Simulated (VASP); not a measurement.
## TeAs: single point with r2SCAN

The system is TeAs.

```xyz
2
Lattice="0.0000 2.9971 2.9971 2.9971 0.0000 2.9971 2.9971 2.9971 0.0000" Properties=species:S:1:pos:R:3 pbc="T T T"
Te    2.9971    2.9971    2.9971
As    0.0000    0.0000    0.0000
```

The cell comes from a database or a generator and needn't be the stable form of this composition.

The cell isn't the ideal one: volume scaled by 1.03.

```json
{
 "Program": "VASP 6.6.1",
 "Task": "single point",
 "Functional": "r2SCAN",
 "Potentials or basis": "VASP PAW PBE potentials, release 64 (Te, As)",
 "Cutoff": "520 eV",
 "k mesh": "11 × 11 × 11",
 "Occupations": "fermi-dirac, width 0.05 eV",
 "Spin": "no spin polarisation",
 "Dipole correction": "no",
 "Further INCAR settings": "ALGO = Normal; EDIFF = 1e-07; NBANDS = 12"
}
```

* Pressure: -2.8 GPa
* Band gap on the k mesh: none (metal or under the smearing width)

Levels at points of the mesh, in eV from the Fermi level:
| k point | band 3 | band 4 | band 5 | band 6 | band 7 | band 8 |
| --- | --- | --- | --- | --- | --- | --- |
| (0.00, 0.00, 0.00) | -2.66 | -2.66 | -2.66 | 2.42 | 2.42 | 2.42 |

It took 59 s on 1 thread of Intel(R) Xeon(R) Platinum 8488C (Sapphire Rapids), on a shared host, peak memory 0.2 GiB.

Caveat: the PAW data sets were made with another functional, which shifts forces and pressure a little. Spin-orbit coupling is left out, which matters for the levels of Te.
